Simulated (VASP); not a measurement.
# Al16CN14 (a cell with a defect) in VASP: further runs, part 2 of 2

VASP 6.6.1. Earlier steps stand in the parts before.

**3. Single point, PBE, collinear spin**

INCAR reads:

```
ALGO     = Normal         # electronic algorithm
EDIFF    = 1E-6           # SCF threshold, eV
ENCUT    = 520            # plane-wave cutoff, eV
GGA      = PE             # functional
ISIF     = 2              # what is computed and relaxed
ISMEAR   = 0              # smearing method
ISPIN    = 2              # spin polarisation
LASPH    = True           # aspherical terms in the spheres
LCHARG   = False          # write CHGCAR
LORBIT   = 11             # projections on sites
LREAL    = Auto         
LWAVE    = False          # write WAVECAR
MAGMOM   = 0.04 0 0 0 0.01 0 0 0.02 0 0 0 0 0.03 0 0 0 0.03 0.02 0 0 0.01 0 0 0 0.02 0 0 0.04 0.04 0 0 # initial moments
NBANDS   = 86             # bands
NELECT   = 123.0        
NELM     = 150            # most SCF steps
NUPDOWN  = 1.0            # fixed moment
PREC     = Accurate       # precision mode
SIGMA    = 0.01           # smearing width, eV
```

KPOINTS reads:

```
Automatic mesh
0
Gamma
  1 1 1
  0.25 0.25 0.25
```

POSCAR reads:

```
Al16CN14
1.0
    6.2595139128      0.0000000578      0.0000000000
   -3.1297570064      5.4208980350      0.0000000000
    0.0000000000      0.0000000000     10.0348065929
Al N C
16 14 1
Direct
    0.3451372858      0.1633663202      0.2536326928
    0.1705385281      0.3368305817      0.4973332076
    0.3325190933      0.1638605503      0.7516595660
    0.1636238126      0.3301519325      1.0031017086
    0.3343132421      0.6832048998      0.2484964860
    0.1724683260      0.8388865773      0.4989514813
    0.3330663996      0.6669044036      0.7504805248
    0.1505967852      0.8186229510      1.0093791173
    0.8323704387      0.1649271590      0.2508821715
    0.6749284314      0.3409421672      0.4988174727
    0.8341456641      0.1660851699      0.7486760440
    0.6632308470      0.3289136733      0.9992945131
    0.8307140078      0.6581877975      0.2428765278
    0.6722613365      0.8350453390      0.4965811692
    0.8337181343      0.6662612966      0.7443754358
    0.6636086352      0.8322637571      0.9968828050
    0.3402549188      0.1754377129      0.4421857038
    0.1715201844      0.3314588312      0.1921704968
    0.3233320179      0.1577528270      0.9435879924
    0.1696763629      0.3326790908      0.6901128515
    0.3366127666      0.6725821866      0.4388717959
    0.3269604760      0.6647965990      0.9413536279
    0.1717127729      0.8335611489      0.6917520316
    0.8350160935      0.1699019984      0.4401542474
    0.6681988386      0.3268786614      0.1854331966
    0.8319628757      0.1668661153      0.9382740395
    0.6663773147      0.3286276395      0.6919190186
    0.6697913069      0.8333547666      0.1840298717
    0.8222851315      0.6617442692      0.9348617235
    0.6661798247      0.8324744399      0.6904368689
    0.8434347694      0.6745188531      0.4342572176
```

Potentials or basis: VASP PAW PBE potentials, release 64 (Al, N, C).

The run is started by

```
> cat potpaw_PBE.64/Al/POTCAR potpaw_PBE.64/N/POTCAR potpaw_PBE.64/C/POTCAR > POTCAR
> mpirun -np 1 vasp_std > vasp.out
```

Run time: 19 min. Hardware: 1 thread of Intel Xeon Platinum 8259CL at 2.50GHz (Skylake/Cascade Lake), shared host; peak memory 0.7 GiB.

The run converged. Its results:

```
Free energy                                           : -216.3968 eV
Largest force                                         : 0.436 eV/Å
Net moment                                            : 1.00 μB per cell
Site moments                                          : Al +0.07, +0.00, -0.00, +0.03, +0.02, +0.05 (each value once); N +0.02, +0.01, +0.00, -0.00, +0.04, +0.03 (each value once); C -0.00 μB
Valence electrons inside the program's atomic spheres : Al 0.80, 0.81, 0.76, 0.84, 0.78, 0.82 (each value once); N 3.86, 3.80, 3.82, 3.84, 3.83, 3.85, 3.88 (each value once); C 2.54
```

Forces in eV/Å, atoms in the order of the input:
```
Al  -0.373 -0.029 -0.012
Al  -0.181  0.114 -0.022
Al   0.117 -0.056  0.027
Al  -0.095  0.063  0.125
Al   0.099 -0.274 -0.099
Al  -0.104  0.069  0.007
Al   0.119 -0.059  0.012
Al  -0.099  0.149 -0.020
Al   0.418 -0.119  0.032
Al  -0.087  0.094  0.033
Al   0.114 -0.069  0.017
Al  -0.149  0.021 -0.197
Al   0.024  0.282  0.125
Al  -0.091  0.071  0.039
Al   0.137 -0.084  0.007
Al  -0.079  0.077  0.082
N    0.228 -0.193  0.059
N   -0.107  0.128  0.060
N    0.242 -0.043 -0.045
N   -0.170  0.071 -0.018
N    0.170 -0.096 -0.017
N    0.160 -0.134 -0.022
N   -0.189  0.102 -0.025
N    0.153 -0.068 -0.018
N   -0.098  0.037 -0.116
N    0.126 -0.105 -0.024
N   -0.192  0.106 -0.018
N   -0.235  0.078  0.001
N    0.218 -0.118  0.027
N   -0.205  0.144  0.006
C    0.129 -0.159 -0.006
```

Caveat: the k points lie up to 1.16 Å⁻¹ apart; the cell carries a net charge on a neutralising background, which shifts energy and pressure; the total moment is fixed, so each spin has its own Fermi level.

**4. Single point, PBE, collinear spin**

INCAR reads:

```
SYSTEM = Al16CN14
  PREC = Accurate
  ENCUT = 520
  EDIFF = 1E-6
  ISMEAR = 0
  SIGMA = 0.01
  LREAL = Auto
  LASPH = .TRUE.
  NELM = 150
  ALGO = Normal
  ISIF = 2
  LWAVE = .FALSE.
  LCHARG = .FALSE.
  ISPIN = 2
  MAGMOM = 0.02 0 0 0 0.02 0 0 0 0 0 0 0 0.01 0 0 0 0.02 0.02 0.02 0 0.02 0.02 0 0 0.06 0 0 0.02 0.02 0.01 0.07
  LORBIT = 11
  NUPDOWN = 1.0
  GGA = PE
  NELECT = 121.0
  NBANDS = 86
```

KPOINTS is that of step 3.

POSCAR reads:

```
Al16CN14
1.0
    6.2595139128      0.0000000578      0.0000000000
   -3.1297570064      5.4208980350      0.0000000000
    0.0000000000      0.0000000000     10.0348065929
Al N C
16 14 1
Direct
    0.3392806134      0.1837749053      0.2566508480
    0.1654842030      0.3322542007      0.4999944561
    0.3378681973      0.1733417223      0.7468773761
    0.1616246394      0.3317494193      0.9991327021
    0.3381835624      0.6577813581      0.2580969525
    0.1719260508      0.8365334452      0.5031719014
    0.3374763851      0.6638702424      0.7463234274
    0.1644976528      0.8326085318      0.9596914856
    0.8265602128      0.1648938007      0.2530021536
    0.6746508134      0.3365694327      0.5005200145
    0.8344326807      0.1668438569      0.7494970591
    0.6642180721      0.3301216157      0.9970488950
    0.7976632666      0.6485936838      0.2538513424
    0.6739242196      0.8393859982      0.5004014158
    0.8297098598      0.6643892876      0.7425667337
    0.6647430824      0.8352263896      0.9965018134
    0.3373431836      0.1699634435      0.4403623997
    0.1611048318      0.3306420701      0.1897690416
    0.3307929126      0.1711289440      0.9401908654
    0.1681473466      0.3317909716      0.6890474451
    0.3362050722      0.6708206900      0.4420401632
    0.3313936035      0.6639653208      0.9392594794
    0.1725604471      0.8346628456      0.6984052681
    0.8338817488      0.1691361126      0.4394161889
    0.6576682979      0.3256133022      0.1853463696
    0.8312837838      0.1676877831      0.9393345433
    0.6685675030      0.3300339514      0.6913961945
    0.6595766405      0.8332221571      0.1853022278
    0.8259685078      0.6643064852      0.9396742311
    0.6687118698      0.8345150528      0.6910622463
    0.8423361714      0.6736106466      0.4385014454
```

The run is started by

```
> cat potpaw_PBE.64/Al/POTCAR potpaw_PBE.64/N/POTCAR potpaw_PBE.64/C/POTCAR > POTCAR
> mpirun -np 1 vasp_std > vasp.out
```

Run time: 13 min. Hardware: 1 thread of Intel Xeon Platinum 8259CL at 2.50GHz (Skylake/Cascade Lake), shared host; peak memory 0.7 GiB.

It converged, with:

* Free energy: -232.2888 eV
* Largest force: 0.265 eV/Å
* Net moment: 1.00 μB per cell
* Site moments: Al +0.03, +0.00, -0.00, +0.04, +0.01 (each value once); N +0.01, +0.03, +0.00, -0.00 (each value once); C +0.07 μB
* Valence electrons inside the program's atomic spheres: Al 0.78, 0.79, 0.81, 0.80, 0.77, 0.82, 0.83 (each value once); N 3.83, 3.82, 3.84, 3.85, 3.86 (each value once); C 2.53

Forces in eV/Å, atoms in the order of the input:
```
Al  -0.101 -0.092  0.040
Al  -0.131  0.056 -0.010
Al   0.099 -0.075 -0.001
Al  -0.109  0.074  0.047
Al   0.078 -0.046 -0.142
Al  -0.106  0.120  0.005
Al   0.126 -0.089 -0.015
Al  -0.201  0.074  0.005
Al   0.163 -0.089  0.009
Al  -0.136  0.026 -0.004
Al   0.143 -0.068  0.014
Al  -0.103  0.075 -0.061
Al   0.043  0.127  0.004
Al  -0.123  0.089  0.005
Al   0.129 -0.067  0.032
Al  -0.102  0.052  0.052
N    0.153 -0.123  0.130
N   -0.053  0.152  0.035
N    0.149 -0.092 -0.051
N   -0.184  0.120  0.011
N    0.170 -0.068 -0.045
N    0.203 -0.157  0.069
N   -0.185  0.103 -0.015
N    0.168 -0.078 -0.008
N    0.040  0.005 -0.064
N    0.156 -0.091 -0.005
N   -0.198  0.121 -0.044
N   -0.217  0.001  0.006
N    0.173 -0.034 -0.070
N   -0.198  0.101  0.030
C    0.153 -0.127  0.041
```

Caveat: the k points lie up to 1.16 Å⁻¹ apart; the cell carries a net charge on a neutralising background, which shifts energy and pressure; the total moment is fixed, so each spin has its own Fermi level.
